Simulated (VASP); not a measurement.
CrSBr, 24 atoms in the cell. It takes space group Pmmn (No. 59, orthorhombic). Conventional cell: a = 3.511 Å, b = 4.746 Å, c = 7.916 Å, α = 90.00°, β = 90.00°, γ = 90.00°. Cr (site symmetry mm2) is surrounded by 4 S at 2.32 to 2.41 Å and 2 Br at 2.43 Å. S (site symmetry mm2) has 4 Cr at 2.32 to 2.41 Å as nearest neighbours. Br (site symmetry mm2) has 2 Cr at 2.43 Å as nearest neighbours. The cell is a database's computed one.

```yaml
Program: VASP 6.6.1
Task: single point
Functional: PBE
Potentials_or_basis: VASP PAW PBE potentials, release 64 (Cr_pv, S, Br)
Cutoff: 520 eV
k_mesh: 2 × 6 × 3
Occupations: fermi-dirac, width 0.05 eV
Spin: collinear spin, ferromagnetic start
Starting_moments: "[3.0, 3.0, 3.0, 3.0, 3.0, 3.0, 3.0, 3.0, 0.0, 0.0, 0.0, 0.0, 0.0, 0.0, 0.0, 0.0, 0.0, 0.0, 0.0, 0.0, 0.0, 0.0, 0.0, 0.0] μB"
Hubbard_terms: Cr d U = 3 eV
Further_INCAR_settings: ALGO = Fast; EDIFF = 1e-06
```

Potentials or basis: VASP PAW PBE potentials, release 64 (Cr_pv, S, Br).

Command:

```bash
$ cat potpaw_PBE.64/Cr_pv/POTCAR potpaw_PBE.64/S/POTCAR potpaw_PBE.64/Br/POTCAR > POTCAR
$ mpirun -np 1 vasp_std > vasp.out
```

Hardware: 1 thread of Intel(R) Xeon(R) 6975P-C (Granite Rapids) (shared host).

Estimate the wall time of this run.

Run time: 51 min on 1 thread of Intel(R) Xeon(R) 6975P-C (Granite Rapids) (shared host), peak memory 1.6 GiB. Counts: scf iterations 20, k points 16.
